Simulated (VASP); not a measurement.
# NaCaH6Ir (F-43m) in VASP: single point with r2SCAN

Aim: the single point of NaCaH6Ir with r2SCAN.

Program: VASP 6.6.1. These are calculated values, not measurements. Logs are shortened: lines on timing, memory, paths and dates and some standing lists are left out, and cuts for length are marked.

## 1. The cell of the first run

Symmetry: F-43m, No. 216, cubic system. Conventional cell: a = 7.226 Å, b = 7.226 Å, c = 7.226 Å, α = 90.00°, β = 90.00°, γ = 90.00°. Na (site symmetry -43m) has 12 H at 2.56 Å and 4 Ir at 3.13 Å within 3.4 Å. Within 3.4 Å of Ca (site symmetry -43m) lie 12 H at 2.56 Å and 4 Ir at 3.13 Å. Within 2.2 Å of H (site symmetry 2mm) lie 1 Ir at 1.68 Å. Within 2.2 Å of Ir (site symmetry -43m) lie 6 H at 1.68 Å.

## 2. Single point, r2SCAN

POSCAR reads:

```
NaCaH6Ir
1.0
    0.0000000000      3.6130390000      3.6130390000
    3.6130390000      0.0000000000      3.6130390000
    3.6130390000      3.6130390000      0.0000000000
Na Ca H Ir
1 1 6 1
Direct
    0.2500000000      0.2500000000      0.2500000000
    0.7500000000      0.7500000000      0.7500000000
    0.7673840000      0.2326160000      0.2326160000
    0.2326160000      0.7673840000      0.2326160000
    0.7673840000      0.7673840000      0.2326160000
    0.2326160000      0.7673840000      0.7673840000
    0.7673840000      0.2326160000      0.7673840000
    0.2326160000      0.2326160000      0.7673840000
    0.0000000000      0.0000000000      0.0000000000
```

INCAR.step1 reads:

```
SYSTEM = NaCaH6Ir
  ALGO = Normal
  EDIFF = 1E-4
  ENCUT = 520
  GGA = PE
  ISMEAR = 0
  LASPH = .True.
  LCHARG = .False.
  LREAL = .False.
  LWAVE = .True.
  NBANDS = 26
  NELM = 100
  PREC = Accurate
  SIGMA = 0.1
```

INCAR.step2 reads:

```
SYSTEM = NaCaH6Ir
  ALGO = Normal
  EDIFF = 1E-6
  ENCUT = 520
  ISIF = 2
  ISMEAR = 0
  ISTART = 1
  LASPH = .True.
  LCHARG = .False.
  LMIXTAU = .True.
  LREAL = .False.
  LWAVE = .False.
  METAGGA = R2SCAN
  NBANDS = 26
  NELM = 100
  PREC = Accurate
  SIGMA = 0.1
```

KPOINTS reads:

```
k-points
0
Gamma
  4 4 4
  0 0 0
```

Potentials or basis: VASP PAW PBE potentials, release 64 (Na_pv, Ca_sv, H, Ir).

Command:

```bash
$ cat potpaw_PBE.64/Na_pv/POTCAR potpaw_PBE.64/Ca_sv/POTCAR potpaw_PBE.64/H/POTCAR potpaw_PBE.64/Ir/POTCAR > POTCAR
$ cp INCAR.step1 INCAR
$ mpirun -np 1 vasp_std > vasp.out
$ cp INCAR.step2 INCAR
$ mpirun -np 1 vasp_std > vasp.out
```

OUTCAR:

```text
SYSTEM = NaCaH6Ir
   EDIFF = 1E-6
   ENCUT = 520
   ISIF = 2
   ISMEAR = 0
   ISTART = 1
   LASPH = .True.
   LREAL = .False.
   METAGGA = R2SCAN
   NELM = 100
   PREC = Accurate

 ion  position               nearest neighbor table
   1  0.250  0.250  0.250-
   2  0.750  0.750  0.750-   9 3.13   9 3.13   9 3.13   9 3.13
   3  0.767  0.233  0.233-   9 1.68
   4  0.233  0.767  0.233-   9 1.68
   5  0.767  0.767  0.233-   9 1.68
   6  0.233  0.767  0.767-   9 1.68
   7  0.767  0.233  0.767-   9 1.68
   8  0.233  0.233  0.767-   9 1.68
   9  0.000  0.000  0.000-   3 1.68   4 1.68   5 1.68   6 1.68   7 1.68   8 1.68   2 3.13   2 3.13
                             2 3.13   2 3.13

  LATTYP: Found a face centered cubic cell.
 ALAT       =     7.2260780000

  Lattice vectors:

 A1 = (   0.0000000000,   3.6130390000,   3.6130390000)
 A2 = (   3.6130390000,   0.0000000000,   3.6130390000)
 A3 = (   3.6130390000,   3.6130390000,   0.0000000000)

Analysis of symmetry for initial positions (statically):
=====================================================================
 Subroutine PRICEL returns:
 Original cell was already a primitive cell.

 Routine SETGRP: Setting up the symmetry group for a
 face centered cubic supercell.

 Subroutine GETGRP returns: Found 24 space group operations
 (whereof 24 operations were pure point group operations)
 out of a pool of 48 trial point group operations.

The static configuration has the point symmetry T_d .

Analysis of symmetry for dynamics (positions and initial velocities):
=====================================================================
 Subroutine PRICEL returns:
 Original cell was already a primitive cell.

 Routine SETGRP: Setting up the symmetry group for a
 face centered cubic supercell.

 Subroutine GETGRP returns: Found 24 space group operations
 (whereof 24 operations were pure point group operations)
 out of a pool of 48 trial point group operations.

The dynamic configuration has the point symmetry T_d .

 Subroutine INISYM returns: Found 24 space group operations
 (whereof 24 operations are pure point group operations),
 and found     1 'primitive' translations

----------------------------------------------------------------------------------------

                                     Primitive cell

  volume of cell :      94.3296

  direct lattice vectors                    reciprocal lattice vectors
     0.000000000  3.613039000  3.613039000    -0.138387656  0.138387656  0.138387656
     3.613039000  0.000000000  3.613039000     0.138387656 -0.138387656  0.138387656
     3.613039000  3.613039000  0.000000000     0.138387656  0.138387656 -0.138387656

  length of vectors
     5.109608755  5.109608755  5.109608755     0.239694452  0.239694452  0.239694452

  position of ions in fractional coordinates (direct lattice)
     0.250000000  0.250000000  0.250000000
     0.750000000  0.750000000  0.750000000
     0.767384000  0.232616000  0.232616000
     0.232616000  0.767384000  0.232616000
     0.767384000  0.767384000  0.232616000
     0.232616000  0.767384000  0.767384000
     0.767384000  0.232616000  0.767384000
     0.232616000  0.232616000  0.767384000
     0.000000000  0.000000000  0.000000000

  ion indices of the primitive-cell ions
   primitive index   ion index
                 1           1
                 2           2
                 3           3
                 4           4
                 5           5
                 6           6
                 7           7
                 8           8
                 9           9

----------------------------------------------------------------------------------------

 KPOINTS: k-points

Automatic generation of k-mesh.
 Grid dimensions read from file:
 generate k-points for:    4    4    4

 Generating k-lattice:

  Cartesian coordinates                     Fractional coordinates (reciprocal lattice)
    -0.034596914  0.034596914  0.034596914     0.250000000  0.000000000  0.000000000
     0.034596914 -0.034596914  0.034596914     0.000000000  0.250000000  0.000000000
     0.034596914  0.034596914 -0.034596914     0.000000000  0.000000000  0.250000000

  Length of vectors
     0.059923613  0.059923613  0.059923613

  Shift w.r.t. Gamma in fractional coordinates (k-lattice)
     0.000000000  0.000000000  0.000000000

 Subroutine IBZKPT returns following result:
 ===========================================

 Found      8 irreducible k-points:

 Following reciprocal coordinates:
            Coordinates               Weight
  0.000000  0.000000  0.000000      1.000000
  0.250000  0.000000  0.000000      8.000000
  0.500000  0.000000  0.000000      4.000000
  0.250000  0.250000  0.000000      6.000000
  0.500000  0.250000  0.000000     24.000000
 -0.250000  0.250000  0.000000     12.000000
  0.500000  0.500000  0.000000      3.000000
 -0.250000  0.500000  0.250000      6.000000
   k-points           NKPTS =      8   k-points in BZ     NKDIM =      8   number of bands    NBANDS=     26
   number of dos      NEDOS =    301   number of ions     NIONS =      9
   total plane-waves  NPLWV =  64000
   dimension x,y,z NGX =    40 NGY =   40 NGZ =   40
   dimension x,y,z NGXF=    80 NGYF=   80 NGZF=   80
   ions per type =               1   1   6   1
   NGX,Y,Z   is equivalent  to a cutoff of  13.01, 13.01, 13.01 a.u.
   NGXF,Y,Z  is equivalent  to a cutoff of  26.03, 26.03, 26.03 a.u.
 SYSTEM =  NaCaH6Ir
   PREC   = accura    normal or accurate (medium, high low for compatibility)
   ISTART =      1    job   : 0-new  1-cont  2-samecut
   ICHARG =      0    charge: 1-file 2-atom 10-const
   ISPIN  =      1    spin polarized calculation?
   LNONCOLLINEAR =      F non collinear calculations
   LSORBIT =      F    spin-orbit coupling
   LASPH  =      T    aspherical Exc in radial PAW
   ENCUT  =  520.0 eV  38.22 Ry    6.18 a.u.   9.50  9.50  9.50*2*pi/ulx,y,z
   NELM   =    100;   NELMIN=  2; NELMDL=  0     # of ELM steps
   EDIFF  = 0.1E-05   stopping-criterion for ELM
   LREAL  =      F    real-space projection
   EDIFFG = 0.1E-04   stopping-criterion for IOM
   NSW    =      0    number of steps for IOM
   IBRION =     -1    ionic relax: 0-MD 1-quasi-New 2-CG
   NFREE  =      0    steps in history (QN), initial steepest desc. (CG)
   ISIF   =      2    stress and relaxation
   ISYM   =      2    0-nonsym 1-usesym 2-fastsym
   POTIM  = 0.5000    time-step for ionic-motion
   TEBEG  =    0.0;   TEEND  =   0.0 temperature during run
   PSTRESS=    0.0 pullay stress
   NELECT =      32.0000    total number of electrons
   NUPDOWN=      -1.0000    fix difference up-down
   EMIN   =  10.00;   EMAX   =-10.00  energy-range for DOS
   EFERMI =   0.00;   METHOD = LEGACY
   ISMEAR =     0;   SIGMA  =   0.10  broadening in eV -4-tet -1-fermi 0-gaus
   EFERMI_NEDOS =   21; number of points for ismear=-14 and -15
   IALGO  =     38    algorithm
   IMIX   =      4    mixing-type and parameters
     AMIX     =   0.40;   BMIX     =  1.00
     AMIX_MAG =   1.60;   BMIX_MAG =  1.00
  volume/ion in A,a.u.               =      10.48        70.73
  Fermi-wavevector in a.u.,A,eV,Ry     =   1.141762  2.157617 17.736827  1.303620
  Thomas-Fermi vector in A             =   2.278461
   LORBIT       =      0    0 simple, 1 ext, 2 COOP (PROOUT), +10 PAW based schemes
   METAGGA = R2SCAN    functional components
   LHFCALC =     F    Hartree Fock is set to
   AEXX    =    0.0000 exact exchange contribution
   IVDW    =     0    specifies the selected vdW correction
   LEPSILON=     F    determine dielectric tensor
   LRPA    =     F    only Hartree local field effects (RPA)
 non-spin polarized calculation
 Gauss-broadening in eV      SIGMA  =   0.10
  energy-cutoff  :      520.00
  volume of cell :       94.33
 maximum number of plane-waves:      2637
 NGX is ok and might be reduce to    40
   NGX = 19   NGY = 19   NGZ = 19

 number of electron      31.9999993 magnetization

 Free energy of the ion-electron system (eV)
  ---------------------------------------------------
  ext. energy  EPLUGINS =         0.00000000
  ---------------------------------------------------
  free energy    TOTEN  =       -89.49766325 eV

  energy without entropy =      -89.49766325  energy(sigma->0) =      -89.49766325

 E-fermi :   0.3154     XC(G=0):  -9.7408

 val. band max:       -0.2482674384   @ k =  -0.2500   0.5000   0.2500
 cond. band min:       3.4809056241   @ k =   0.5000   0.5000   0.0000
 fundamental gap:      3.7291730625
 Fermi energy:         0.3153802303

 k-point     1 :       0.0000    0.0000    0.0000
  band No.  band energies     occupation
      1     -40.3946      2.00000
      2     -22.3867      2.00000
      3     -22.3863      2.00000
      4     -22.3863      2.00000
      5     -20.5249      2.00000
      6     -20.5249      2.00000
[... 18 lines left out ...]
     25       9.0688      0.00000
     26       9.7660      0.00000

 k-point     2 :       0.2500    0.0000    0.0000
  band No.  band energies     occupation
      1     -40.3944      2.00000
      2     -22.3874      2.00000
      3     -22.3867      2.00000
      4     -22.3863      2.00000
      5     -20.5335      2.00000
      6     -20.5263      2.00000
[... 18 lines left out ...]
     25       9.0380      0.00000
     26       9.7771      0.00000

 k-point     3 :       0.5000    0.0000    0.0000
  band No.  band energies     occupation
      1     -40.3941      2.00000
      2     -22.3884      2.00000
      3     -22.3867      2.00000
      4     -22.3864      2.00000
      5     -20.5420      2.00000
      6     -20.5278      2.00000
[... 108 lines left out ...]
 k-point     7 :       0.5000    0.5000    0.0000
  band No.  band energies     occupation
      1     -40.3939      2.00000
      2     -22.3897      2.00000
      3     -22.3876      2.00000
      4     -22.3873      2.00000
      5     -20.5419      2.00000
      6     -20.5299      2.00000
[... 18 lines left out ...]
     25       9.8548      0.00000
     26      11.1677      0.00000

 k-point     8 :      -0.2500    0.5000    0.2500
  band No.  band energies     occupation
      1     -40.3939      2.00000
      2     -22.3889      2.00000
      3     -22.3882      2.00000
      4     -22.3869      2.00000
      5     -20.5380      2.00000
      6     -20.5338      2.00000
[... 18 lines left out ...]
     25       9.1909      0.00000
     26      11.3842      0.00000

------------------------ aborting loop because EDIFF is reached ----------------------------------------

  FORCE on cell =-STRESS in cart. coord.  units (eV):
  Direction    XX          YY          ZZ          XY          YZ          ZX
  --------------------------------------------------------------------------------------
  -------------------------------------------------------------------------------------
  Total       -0.9611720     -0.9611720     -0.9611720      0.0000000      0.0000000      0.0000000
  in kB      -16.3253965    -16.3253965    -16.3253965      0.0000000      0.0000000      0.0000000
  external PRESSURE =     -16.3253965 kB  Pullay stress =       0.0000000 kB

 VOLUME and BASIS-vectors are now :
 -----------------------------------------------------------------------------
  energy-cutoff  :      520.00
  volume of cell :       94.33
      direct lattice vectors                 reciprocal lattice vectors
     0.000000000  3.613039000  3.613039000    -0.138387656  0.138387656  0.138387656
     3.613039000  0.000000000  3.613039000     0.138387656 -0.138387656  0.138387656
     3.613039000  3.613039000  0.000000000     0.138387656  0.138387656 -0.138387656

 POSITION                                       TOTAL-FORCE (eV/Angst)
 -----------------------------------------------------------------------------------
      1.80652      1.80652      1.80652         0.000000      0.000000      0.000000
      5.41956      5.41956      5.41956         0.000000      0.000000      0.000000
      1.68090      3.61304      3.61304        -0.141366      0.000000      0.000000
      3.61304      1.68090      3.61304         0.000000     -0.141366      0.000000
      3.61304      3.61304      5.54518         0.000000      0.000000      0.141366
      5.54518      3.61304      3.61304         0.141366      0.000000      0.000000
      3.61304      5.54518      3.61304         0.000000      0.141366      0.000000
      3.61304      3.61304      1.68090         0.000000      0.000000     -0.141366
      0.00000      0.00000      0.00000         0.000000      0.000000     -0.000000
 -----------------------------------------------------------------------------------
    total drift:                                0.000017      0.000017      0.000017

  FREE ENERGIE OF THE ION-ELECTRON SYSTEM (eV)
  ---------------------------------------------------
  free  energy   TOTEN  =       -89.4976632468 eV

  energy  without entropy=      -89.4976632468  energy(sigma->0) =      -89.49766325
```

It took 58 s on 1 thread of Intel Xeon 6975P-C (Granite Rapids), shared host; peak memory 0.26 GiB.

Results:

* Free energy: -89.4977 eV
* Pressure: -1.6 GPa
* Largest force: 0.141 eV/Å
* Band gap on the k mesh: 3.73 eV, indirect (the least direct gap lies 2.9 meV higher)

Forces on the atoms (eV/Å):
```
Na   0.000  0.000  0.000
Ca   0.000  0.000  0.000
H   -0.141  0.000  0.000
H    0.000 -0.141  0.000
H    0.000  0.000  0.141
H    0.141  0.000  0.000
H    0.000  0.141  0.000
H    0.000  0.000 -0.141
Ir   0.000  0.000  0.000
```

Levels at points of the mesh, in eV from the valence-band top:
```tsv
k point	band 14	band 15	band 16	band 17	band 18	band 19
(0.00, 0.00, 0.00)	-0.18	-0.18	-0.18	6.35	6.35	6.43
(0.50, 0.00, 0.00)	-0.24	-0.10	-0.10	5.79	5.79	6.16
(0.50, 0.50, 0.00)	-0.48	0.00	0.00	3.73	6.36	6.58
```

Caveat: the PAW data sets were made with another functional, which shifts forces and pressure a little; spin-orbit coupling is left out, which moves the levels of the heavy elements.
